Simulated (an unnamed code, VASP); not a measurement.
# Al60SO89 (partly crystallised Al2O3 at 2000 K) in two plane-wave programs

One calculation is typed for both programs; each brings its own data sets. How far apart do they land? Of the first pair: The structure shown is the start of the unnamed-code relaxation below; VASP solves that cell, so the two are compared at the walk's first step.

Main program and level: unnamed code; plane waves, with VASP 6.6.1 beside it; PBE.

**1. The structure**

The cell holds 150 atoms: 60 Al, 89 O and 1 S. Cell: a = 11.325 Å, b = 11.325 Å, c = 11.325 Å, α = 90.0°, β = 90.0°, γ = 90.0°. It derives from Al2O3 (partly crystallised Al2O3 at 2000 K). As first built, before any earlier steps moved the atoms or strained the cell (in the runner's words): 150 atoms (60 Al, 90 O) placed at random at 3 g/cm^3, melted at 5000 K for 10 ps at fixed volume with the Morse and Coulomb pair potential with partial charges (Pedone, Malavasi, Menziani, Cormack and Segre, J. Phys. Chem. B 110, 11780 (2006)). Snapshot at the end of a hold of 10 ps at 2000 K and zero pressure. Nearest the centre at fractional (0.186, 0.295, 0.546): S150 at 0.00 Å, Al39 at 1.90 Å, Al58 at 1.97 Å, Al29 at 2.03 Å, Al9 at 2.15 Å, O138 at 2.54 Å, O73 at 2.63 Å, O126 at 2.72 Å.

**2. The unnamed code: relaxation, PBE**

The unnamed code runs on its default PAW (the set named soft_2) files.

The two programs are compared at the cell with which this relaxation starts, whose forces are those of its first step.

The input, input.yaml:

```yaml
crystal:
  lattice:
    - [11.32468, 0.0, 0.0]
    - [0.0, 11.32468, 0.0]
    - [0.0, 0.0, 11.32468]
  atoms:
    - { symbol: Al, position: [0.30169, 0.9391, 0.70017] }
    - { symbol: Al, position: [0.28473, 0.01069, 0.16205] }
    - { symbol: Al, position: [0.30508, 0.65648, 0.38824] }
[... 2 atom lines left out ...]
    - { symbol: Al, position: [0.23238, 0.43938, 0.16145] }
[... 2 atom lines left out ...]
    - { symbol: Al, position: [0.35269, 0.21269, 0.58344], spin: 0.6 }
[... 5 atom lines left out ...]
    - { symbol: Al, position: [0.07816, 0.25599, 0.1812] }
[... 3 atom lines left out ...]
    - { symbol: Al, position: [0.27265, 0.63193, 0.66444] }
[... 1 atom line left out ...]
    - { symbol: Al, position: [0.43543, 0.48167, 0.53773] }
[... 3 atom lines left out ...]
    - { symbol: Al, position: [0.82187, 0.19773, 0.56284] }
    - { symbol: Al, position: [0.32046, 0.37784, 0.79912] }
[... 1 atom line left out ...]
    - { symbol: Al, position: [0.97158, 0.49059, 0.27936] }
    - { symbol: Al, position: [0.06825, 0.28204, 0.67987], spin: 0.6 }
[... 2 atom lines left out ...]
    - { symbol: Al, position: [0.34546, 0.2312, 0.32723] }
    - { symbol: Al, position: [0.08029, 0.00607, 0.56207] }
    - { symbol: Al, position: [0.07839, 0.5609, 0.78508] }
[... 3 atom lines left out ...]
    - { symbol: Al, position: [0.23798, 0.12389, 0.84655] }
    - { symbol: Al, position: [0.07002, 0.24804, 0.43359], spin: 0.6 }
[... 6 atom lines left out ...]
    - { symbol: Al, position: [0.05545, 0.00728, 0.30628] }
[... 2 atom lines left out ...]
    - { symbol: Al, position: [0.32095, 0.96522, 0.44356] }
[... 2 atom lines left out ...]
    - { symbol: Al, position: [0.06144, 0.31191, 0.93151] }
    - { symbol: Al, position: [0.58105, 0.28093, 0.43494] }
    - { symbol: Al, position: [0.97107, 0.49318, 0.54509] }
[... 3 atom lines left out ...]
    - { symbol: Al, position: [0.21914, 0.42213, 0.4309], spin: 0.6 }
[... 4 atom lines left out ...]
    - { symbol: O, position: [0.44423, 0.5962, 0.65042] }
    - { symbol: O, position: [0.3292, 0.12769, 0.44866] }
[... 5 atom lines left out ...]
    - { symbol: O, position: [0.19089, 0.2853, 0.81094] }
[... 2 atom lines left out ...]
    - { symbol: O, position: [0.18863, 0.29594, 0.31355] }
[... 1 atom line left out ...]
    - { symbol: O, position: [0.2205, 0.9412, 0.56529] }
    - { symbol: S, position: [0.18607, 0.29527, 0.5456], spin: 0.6 }
[... 1 atom line left out ...]
    - { symbol: O, position: [0.78557, 0.84335, 0.36676] }
[... 7 atom lines left out ...]
    - { symbol: O, position: [0.56458, 0.77488, 0.02532] }
[... 3 atom lines left out ...]
    - { symbol: O, position: [0.61175, 0.39711, 0.05239] }
[... 4 atom lines left out ...]
    - { symbol: O, position: [0.7008, 0.60492, 0.15929] }
    - { symbol: O, position: [0.07955, 0.09809, 0.68939] }
[... 2 atom lines left out ...]
    - { symbol: O, position: [0.59043, 0.40073, 0.29576] }
    - { symbol: O, position: [0.38641, 0.35773, 0.42552] }
    - { symbol: O, position: [0.27518, 0.51305, 0.29716] }
[... 13 atom lines left out ...]
    - { symbol: O, position: [0.19196, 0.30464, 0.06909] }
[... 6 atom lines left out ...]
    - { symbol: O, position: [0.73591, 0.22495, 0.43003] }
[... 3 atom lines left out ...]
    - { symbol: O, position: [0.09035, 0.09034, 0.17379] }
[... 5 atom lines left out ...]
    - { symbol: O, position: [0.71128, 0.59709, 0.38744] }
[... 1 atom line left out ...]
    - { symbol: O, position: [0.59176, 0.40287, 0.79439] }
[... 3 atom lines left out ...]
    - { symbol: O, position: [0.02504, 0.91026, 0.96675] }
[... 8 atom lines left out ...]
    - { symbol: O, position: [0.39395, 0.35901, 0.1798] }
[... 1 atom line left out ...]
    - { symbol: O, position: [0.6908, 0.60828, 0.66405] }
    - { symbol: O, position: [0.05482, 0.45397, 0.41383] }
magnetization:
  spin_polarized: true
kpoints:
  mp_grid: { grid: [1, 1, 1] }
hamiltonian:
  xc: pbe
scf:
  occupations: { method: fermi_dirac, width: 0.025 }
  lower_state_search: "off"
output:
  forces: true
  eigenvalues: true
relax:
  f_tol: 0.05
  max_steps: 90
```

Launch:

```sh
dft run input.yaml --threads 4 --pin off --max-ram 8192MiB --backend cpu --events-out ev --progress --plain --runs-dir out
```

Numbers of over 12 decimals in the logs are rounded to 6 here.

Output:

```text
Engine: dft, aarch64-unknown-linux-gnu
Pseudopotentials: kind: paw
Pseudopotential: Al, paw, valence charge 3, recommended cutoff 420 eV (normal), Al.paw
Pseudopotential: O, paw, valence charge 6, recommended cutoff 420 eV (normal), O.paw
Pseudopotential: S, paw, valence charge 6, recommended cutoff 420 eV (normal), S.paw
Functional definition: PBE
  parameter kappa = 0.804
  parameter beta = 0.066725
  exchange = pbe_x(kappa = kappa, mu = beta*pi^2/3)
  correlation = pbe_c(beta = beta)
Crystal: 150 atoms, lattice volume = 1452.372 Å³
Basis set: ecut = 420 eV, 28425 PW (Γ), exchange–correlation on 160×160×160 points (8 copies of the dense FFT grid, shifted against one another)
Bands: 512, of which v1, the nominal top of the filled ones, is band 360 counted from 1 (359 counted from 0)
Symmetry: 1 space group operations
Space group: P1 (ITA 1), of the structure as read, at distance tolerance 1.1e-4 Å
Magnetic group: BNS 1.1 (UNI 1), of the structure as read, at distance tolerance 1.1e-4 Å
k-points: 1
Non-local potential: Al, projectors of the file, l = 0: 2, l = 1: 2, l = 2: 1
Non-local potential: O, projectors of the file, l = 0: 2, l = 1: 2, l = 2: 1
Non-local potential: S, projectors of the file, l = 0: 2, l = 1: 2, l = 2: 2
PAW form: soft (Blöchl's): semilocal exchange-correlation on the pseudo side does not see the compensation charge
PAW one-centre angular grid: Al, 110 points (default); XC on 64 Gauss nodes
PAW one-centre angular grid: O, 110 points (default); XC on 64 Gauss nodes
PAW one-centre angular grid: S, 110 points (default); XC on 64 Gauss nodes
Initial density: superposition of atomic densities (chi_scale 0.1, normalization cell, long waves kept (reshape's long-wave potential 0.29 eV rms))
Starting moments: Σ|m| = 3 μB on 5 of 150 sites
Initial wavefunctions: pseudopotential atomic-orbital guess
Functional: x = pbe(κ = 0.804, μ = 0.219515), c = pbe(β = 0.066725)
SCF iter   1: F=—  HF=-83922.866050 eV  |F-HF|=—  |Δ(HF+E_count)|=         —  Δρ=6.41e-2 (↑6.33e-2 ↓6.41e-2)  dr2=2.40e2  dr2_m=2.28e-1  M=0.000 μB ∫|m|=0.412 μB  β_m=0.30  ethr=3.10e-3  ⟨swp⟩=6.0  Hψ=4442  notcnv=0  defer=156
preconditioner: auto → Resta (q_TF=auto, 2.427 Å⁻¹)  ε∞=3.3  [insulator: Δε(μ)=5.527 eV  Ē_g=17.293 eV  σ=0.025 eV  W_gap=1.00  n_scr=364 (ndim 8)  ℏωp=26.1 eV  f_vac=0.002  D(μ)=0.00/eV (n_scr^D=0)  ε∞_Penn≈3.3]
spin=Collinear: Resta preconditioning applied to the charge; magnetization (m = ρ↑ − ρ↓) channel mixes plain (no charge-response kernel on spin).
SCF iter   2: F=—  HF=-83868.480276 eV  |F-HF|=—  |Δ(HF+E_count)|=    5.44e1  Δρ=3.00e-2 (↑2.94e-2 ↓3.00e-2)  dr2=5.74e1  dr2_m=1.11e-1  M=0.000 μB ∫|m|=0.354 μB  β_m=0.30  ethr=3.10e-3  ⟨swp⟩=2.0  Hψ=1906  notcnv=0  defer=288
SCF iter   3: F=—  HF=-83854.992114 eV  |F-HF|=—  |Δ(HF+E_count)|=    1.35e1  Δρ=1.67e-2 (↑1.65e-2 ↓1.67e-2)  dr2=8.37e0  dr2_m=5.51e-2  M=0.000 μB ∫|m|=0.332 μB  β_m=0.30  ethr=3.10e-3  ⟨swp⟩=4.0  Hψ=2073  notcnv=0  defer=288
SCF iter   4: F=—  HF=-83854.121463 eV  |F-HF|=—  |Δ(HF+E_count)|=   8.71e-1  Δρ=3.12e-3 (↑3.12e-3 ↓2.82e-3)  dr2=2.58e-1  dr2_m=2.68e-2  M=0.000 μB ∫|m|=0.237 μB  β_m=0.30  ethr=1.16e-3  ⟨swp⟩=3.5  Hψ=2115  notcnv=0  defer=288
SCF iter   5: F=—  HF=-83854.208650 eV  |F-HF|=—  |Δ(HF+E_count)|=   8.72e-2  Δρ=1.97e-3 (↑1.97e-3 ↓1.63e-3)  dr2=9.48e-2  dr2_m=1.40e-2  M=0.000 μB ∫|m|=0.167 μB  β_m=0.30  ethr=3.58e-5  ⟨swp⟩=3.5  Hψ=1299  notcnv=0  defer=288
SCF iter   6: F=—  HF=-83854.263328 eV  |F-HF|=—  |Δ(HF+E_count)|=   5.47e-2  Δρ=9.04e-4 (↑9.04e-4 ↓8.99e-4)  dr2=1.01e-2  dr2_m=7.25e-3  M=0.000 μB ∫|m|=0.129 μB  β_m=0.30  ethr=1.32e-5  ⟨swp⟩=4.0  Hψ=1315  notcnv=0  defer=288
Mixer restart at iter 6: flushing history
spin-set hold released at iteration 6 (site moments contracting): the magnetisation degrees of freedom join the quasi-Newton model from the next iteration; the mixer history was flushed
SCF iter   7: F=—  HF=-83854.270623 eV  |F-HF|=—  |Δ(HF+E_count)|=   7.30e-3  Δρ=6.52e-4 (↑6.52e-4 ↓6.45e-4)  dr2=5.53e-3  dr2_m=3.82e-3  M=0.000 μB ∫|m|=0.101 μB  β_m=0.65  ethr=1.40e-6  ⟨swp⟩=2.0  Hψ=1030  notcnv=0  defer=288
SCF iter   8: F=—  HF=-83854.285998 eV  |F-HF|=—  |Δ(HF+E_count)|=   1.54e-2  Δρ=1.68e-4 (↑1.64e-4 ↓1.68e-4)  dr2=1.07e-3  dr2_m=1.15e-4  M=0.000 μB ∫|m|=0.021 μB  β_m=0.63  ethr=7.67e-7  ⟨swp⟩=2.5  Hψ=1477  notcnv=0  defer=288
SCF iter   9: F=—  HF=-83854.286801 eV  |F-HF|=—  |Δ(HF+E_count)|=   8.02e-4  Δρ=6.14e-5 (↑6.14e-5 ↓5.95e-5)  dr2=1.34e-4  dr2_m=3.14e-5  M=0.000 μB ∫|m|=0.005 μB  β_m=0.82  ethr=1.48e-7  ⟨swp⟩=2.0  Hψ=1453  notcnv=0  defer=288
SCF iter  10: F=—  HF=-83854.287008 eV  |F-HF|=—  |Δ(HF+E_count)|=   2.08e-4  Δρ=2.80e-5 (↑2.79e-5 ↓2.80e-5)  dr2=3.67e-5  dr2_m=3.08e-7  M=0.000 μB ∫|m|=0.001 μB  β_m=0.69  ethr=1.86e-8  ⟨swp⟩=2.0  Hψ=1400  notcnv=0  defer=288
[...]
- { symbol: Al, position: [0.474390, 0.788753, 0.893527] }
    - { symbol: Al, position: [0.090530, 0.585705, 0.031211] }
    - { symbol: Al, position: [0.058318, 0.00779526, 0.308083] }
    - { symbol: Al, position: [0.569232, 0.295279, 0.173723] }
    - { symbol: Al, position: [0.596263, 0.559737, 0.035913] }
    - { symbol: Al, position: [0.324535, 0.961643, 0.442719] }
    - { symbol: Al, position: [0.568615, 0.298961, 0.923354] }
    - { symbol: Al, position: [0.821648, 0.338366, 0.070911] }
    - { symbol: Al, position: [0.063422, 0.311770, 0.936384] }
    - { symbol: Al, position: [0.580748, 0.284768, 0.432795] }
    - { symbol: Al, position: [0.966013, 0.496863, 0.542389] }
    - { symbol: Al, position: [0.837293, 0.572113, 0.910499] }
    - { symbol: Al, position: [0.00744696, 0.744100, 0.394489] }
    - { symbol: Al, position: [0.706925, 0.530121, 0.529503] }
    - { symbol: Al, position: [0.212973, 0.437472, 0.415027] }
    - { symbol: Al, position: [0.824696, 0.191120, 0.304956] }
    - { symbol: Al, position: [0.485766, 0.037840, 0.999487] }
    - { symbol: O, position: [0.476063, 0.955233, 0.383734] }
    - { symbol: O, position: [0.803814, 0.831107, 0.881866] }
    - { symbol: O, position: [0.441173, 0.594527, 0.645904] }
    - { symbol: O, position: [0.337835, 0.124747, 0.450460] }
    - { symbol: O, position: [0.529619, 0.188234, 0.057037] }
    - { symbol: O, position: [0.863594, 0.037826, 0.103800] }
    - { symbol: O, position: [0.073999, 0.472423, 0.163046] }
    - { symbol: O, position: [0.687805, 0.605627, 0.909468] }
    - { symbol: O, position: [0.248544, 0.543115, 0.042062] }
    - { symbol: O, position: [0.190650, 0.280266, 0.823728] }
    - { symbol: O, position: [0.841639, 0.427662, 0.218020] }
    - { symbol: O, position: [0.551971, 0.743580, 0.765854] }
    - { symbol: O, position: [0.187364, 0.300898, 0.312534] }
    - { symbol: O, position: [0.553448, 0.170326, 0.805172] }
    - { symbol: O, position: [0.222327, 0.944074, 0.565574] }
    - { symbol: S, position: [0.201601, 0.303416, 0.565647] }
    - { symbol: O, position: [0.968177, 0.258744, 0.301690] }
    - { symbol: O, position: [0.787688, 0.842807, 0.366055] }
    - { symbol: O, position: [0.534294, 0.197388, 0.561851] }
    - { symbol: O, position: [0.461999, 0.945463, 0.871928] }
    - { symbol: O, position: [0.740193, 0.222728, 0.958521] }
    - { symbol: O, position: [0.968491, 0.265242, 0.063858] }
    - { symbol: O, position: [0.924246, 0.662612, 0.014731] }
    - { symbol: O, position: [0.520022, 0.195566, 0.303051] }
    - { symbol: O, position: [0.999523, 0.867990, 0.254037] }
[...]
- { symbol: O, position: [0.582039, 0.780008, 0.269737] }
    - { symbol: O, position: [0.743033, 0.243574, 0.691813] }
    - { symbol: O, position: [0.954935, 0.654367, 0.516060] }
    - { symbol: O, position: [0.113053, 0.701458, 0.902045] }
    - { symbol: O, position: [0.393645, 0.361667, 0.176144] }
    - { symbol: O, position: [0.828357, 0.442379, 0.514702] }
    - { symbol: O, position: [0.691213, 0.607199, 0.664586] }
    - { symbol: O, position: [0.050234, 0.460538, 0.409771] }
```

Elapsed: 7.1 min, on 4 threads of Arm Neoverse V1, shared host; peak memory 3.8 GiB.

**3. VASP: single point, PBE, start cell, pair 1**

The same cell, functional, mesh and smearing now go to VASP, with its own data sets.

Lines of VASP's logs that name or quote its potential files are left out.

The input, INCAR:

```
SYSTEM = Al60SO89
PREC = Accurate
ENCUT = 520
EDIFF = 1E-06
NELM = 200
ISMEAR = -1
SIGMA = 0.025
LREAL = Auto
ALGO = Normal
GGA = PE
NBANDS = 465
ISPIN = 2
MAGMOM = 0 0 -0 -0 0 0 0 -0 0 0 -0 0 -0 0 0 -0 0 0 -0 0 0 0 0 -0 -0 0 -0 -0 -0 0 -0 0 -0 0 -0 0 -0 0 -0 -0 0 0 -0 0 -0 0 -0 0 -0 0 0 0 0 0 0 -0 -0 -0 -0 -0 0 0 0 0 -0 -0 -0 -0 0 -0 -0 0 -0 -0 0 0 -0 -0 -0 -0 -0 -0 -0 0 0 0 0 0 0 0 0 0 -0 0 0 -0 -0 -0 -0 0 0 -0 -0 0 0 -0 -0 0 0 -0 -0 -0 0 0 0 -0 -0 -0 -0 -0 0 -0 -0 0 0 -0 0 0 -0 -0 -0 -0 -0 -0 0 -0 0 0 0 -0 -0 0 0 -0 0 0 0 0 0 0
LORBIT = 11
LWAVE = .FALSE.
LCHARG = .FALSE.
ISIF = 2
LASPH = .TRUE.
GGA_COMPAT = .FALSE.
```

The input, POSCAR:

```
Al60SO89
1.0
   11.3246800000      0.0000000000      0.0000000000
    0.0000000000     11.3246800000      0.0000000000
    0.0000000000      0.0000000000     11.3246800000
Al O S
60 89 1
Direct
    0.3016862287      0.9390993829      0.7001698944
    0.2847321072      0.0106934589      0.1620531441
    0.3050770529      0.6564777106      0.3882405507
[... 2 atom lines left out ...]
    0.2323774270      0.4393766535      0.1614526856
[... 2 atom lines left out ...]
    0.3526898773      0.2126859214      0.5834425344
[... 5 atom lines left out ...]
    0.0781567338      0.2559895732      0.1811971729
[... 3 atom lines left out ...]
    0.2726522957      0.6319295556      0.6644426156
[... 1 atom line left out ...]
    0.4354295221      0.4816736544      0.5377282184
[... 3 atom lines left out ...]
    0.8218686974      0.1977274413      0.5628415108
    0.3204593860      0.3778384908      0.7991219178
[... 1 atom line left out ...]
    0.9715771218      0.4905922287      0.2793633021
    0.0682491691      0.2820388744      0.6798691001
[... 2 atom lines left out ...]
    0.3454578849      0.2312030009      0.3272322044
    0.0802936595      0.0060663966      0.5620732771
    0.0783863208      0.5608988510      0.7850817860
[... 3 atom lines left out ...]
    0.2379758192      0.1238887103      0.8465493065
    0.0700240537      0.2480423288      0.4335928256
[... 6 atom lines left out ...]
    0.0554541055      0.0072761438      0.3062779699
[... 2 atom lines left out ...]
    0.3209538813      0.9652193263      0.4435622022
[... 2 atom lines left out ...]
    0.0614410297      0.3119116832      0.9315141797
    0.5810495308      0.2809262602      0.4349438571
    0.9710737963      0.4931794982      0.5450926649
[... 3 atom lines left out ...]
    0.2191408499      0.4221311331      0.4308995927
[... 4 atom lines left out ...]
    0.4442333028      0.5962022768      0.6504201443
    0.3292013549      0.1276857271      0.4486572689
[... 5 atom lines left out ...]
    0.1908928111      0.2852972446      0.8109368212
[... 2 atom lines left out ...]
    0.1886322616      0.2959377219      0.3135541137
[... 1 atom line left out ...]
    0.2205007117      0.9412009876      0.5652874960
    0.9711885899      0.2592214526      0.3034787738
[... 1 atom line left out ...]
    0.5243680175      0.2009328299      0.5636362352
[... 7 atom lines left out ...]
    0.2696323428      0.5462141094      0.5228403805
[... 3 atom lines left out ...]
    0.2636895700      0.5317589548      0.7975766203
[... 4 atom lines left out ...]
    0.0795519167      0.0980866568      0.6893881328
    0.3226492934      0.1541765419      0.1942041629
[... 2 atom lines left out ...]
    0.3864126845      0.3577319624      0.4255219574
    0.2751777534      0.5130476093      0.2971562993
    0.9654577436      0.2807761456      0.8065481762
[... 13 atom lines left out ...]
    0.1197296524      0.6716039659      0.6744738041
[... 6 atom lines left out ...]
    0.3890705963      0.3557804724      0.6603983512
[... 3 atom lines left out ...]
    0.0513303687      0.4488780257      0.6718865345
[... 5 atom lines left out ...]
    0.3237442471      0.1130009855      0.7114814723
[... 1 atom line left out ...]
    0.0871371200      0.0912167055      0.4331159909
[... 3 atom lines left out ...]
    0.9658727664      0.2555215688      0.5538169732
[... 8 atom lines left out ...]
    0.8308579139      0.4408513088      0.5233525362
[... 1 atom line left out ...]
    0.0548183260      0.4539730924      0.4138306778
    0.1860714828      0.2952666212      0.5455959904
```

The input, KPOINTS:

```
Automatic mesh
0
Gamma
1 1 1
0 0 0
```

Potentials, in the order of the species: Al, O and S (PBE family, release 64).

Launch:

```sh
export OMP_NUM_THREADS=3
mpirun -np 1 vasp_gam
```

Output:

```text
[banner, memory and clock lines left out]
running    1 mpi-ranks, on    1 nodes
[...]
Offloading initialized ...    1 GPUs detected
[...]
LDA part: xc-table for (Slater+PW92), standard interpolation
 POSCAR, INCAR and KPOINTS ok, starting setup
[...]
entering main loop
       N       E                     dE             d eps       ncg     rms          rms(c)
DAV:   1     0.605620294316E+04    0.60562E+04   -0.43100E+05  1892   0.155E+03
DAV:   2    -0.745293531869E+03   -0.68015E+04   -0.65661E+04  2286   0.368E+02
DAV:   3    -0.122679933299E+04   -0.48151E+03   -0.47820E+03  2232   0.102E+02
DAV:   4    -0.123475713077E+04   -0.79578E+01   -0.79277E+01  2200   0.145E+01
[...]
DAV:  16    -0.109421645049E+04   -0.21465E-05   -0.11522E-04  2160   0.207E-02    0.225E-02
DAV:  17    -0.109421645007E+04    0.42220E-06   -0.28357E-05  2112   0.103E-02    0.122E-02
DAV:  18    -0.109421645048E+04   -0.40934E-06   -0.82512E-06  2016   0.916E-03
   1 F= -.10942165E+04 E0= -.10942165E+04  d E =-.925089E-11  mag=    -0.0000
```

Parts of OUTCAR (step 3):

```text
 magnetization (x)
# of ion       s       p       d       tot
------------------------------------------
    1       -0.000  -0.000   0.000  -0.000
    2        0.000   0.000   0.000   0.000
    3       -0.000  -0.000   0.000  -0.000
    4       -0.000  -0.000   0.000  -0.000
    5        0.000   0.000   0.000   0.000
    6        0.000  -0.000   0.000  -0.000
[...]
148        0.000   0.000   0.000   0.000
  149       -0.000   0.000   0.000   0.000
  150        0.000   0.000   0.000   0.000
--------------------------------------------------
tot         -0.000  -0.000   0.000  -0.000
```

The run ends at a pressure of 4.68 GPa, with forces up to 8.4 eV/Å.

**4. Comparison**

Known differences besides the potentials themselves: the cutoff is 420 eV in the unnamed code and 520 eV in VASP (PREC = Accurate, projectors in real space). Total energies have different zeros and are not compared.

Forces on 7 of the 150 atoms, those with the largest forces and the largest differences (eV/Å; atoms numbered as in POSCAR):

| atom | unnamed code x, y, z | VASP x, y, z |
| --- | --- | --- |
| Al9 | 3.046, -1.614, 0.638 | 3.030, -1.620, 0.640 |
| Al29 | -3.601, -0.421, 4.032 | -3.578, -0.419, 4.002 |
| Al39 | -5.764, -2.228, -5.603 | -5.713, -2.201, -5.567 |
| Al58 | 1.018, 4.724, -4.386 | 0.984, 4.686, -4.353 |
| O73 | 0.092, -0.004, -0.739 | 0.093, 0.000, -0.753 |
| O138 | -0.886, -0.130, 0.008 | -0.890, -0.133, 0.014 |
| S150 | 5.618, -0.769, 6.214 | 5.600, -0.758, 6.189 |

The forces differ by 10 meV/Å r.m.s., which is 1.4 % of the r.m.s. force of 0.707 eV/Å (both taken over all components). Moments aren't recorded for both runs of this pair, so they may hold unlike magnetic states.

**5. The unnamed code: relaxation, PBE**

This run makes the geometry at which the two programs are then compared.

The structure compared here is the end of the unnamed-code relaxation.

This is the run of step 2 again, met here at its other cell.

[end of part 1 of 2]

[Lines on the potential files, build, host, timing and source positions are cut from VASP's logs without a mark.]

[Logs are printed without paths, hosts, clocks, repeated set-up lines and the standing remarks that a program may print on its own settings, such as how far it seeks lower states.]

[Hosts, paths, dates, database ids (printed as entryN), source tags and the programs' standing remarks are cut or masked in the printed files.]

[VASP runs that did not converge can be left out without a line of their own.]
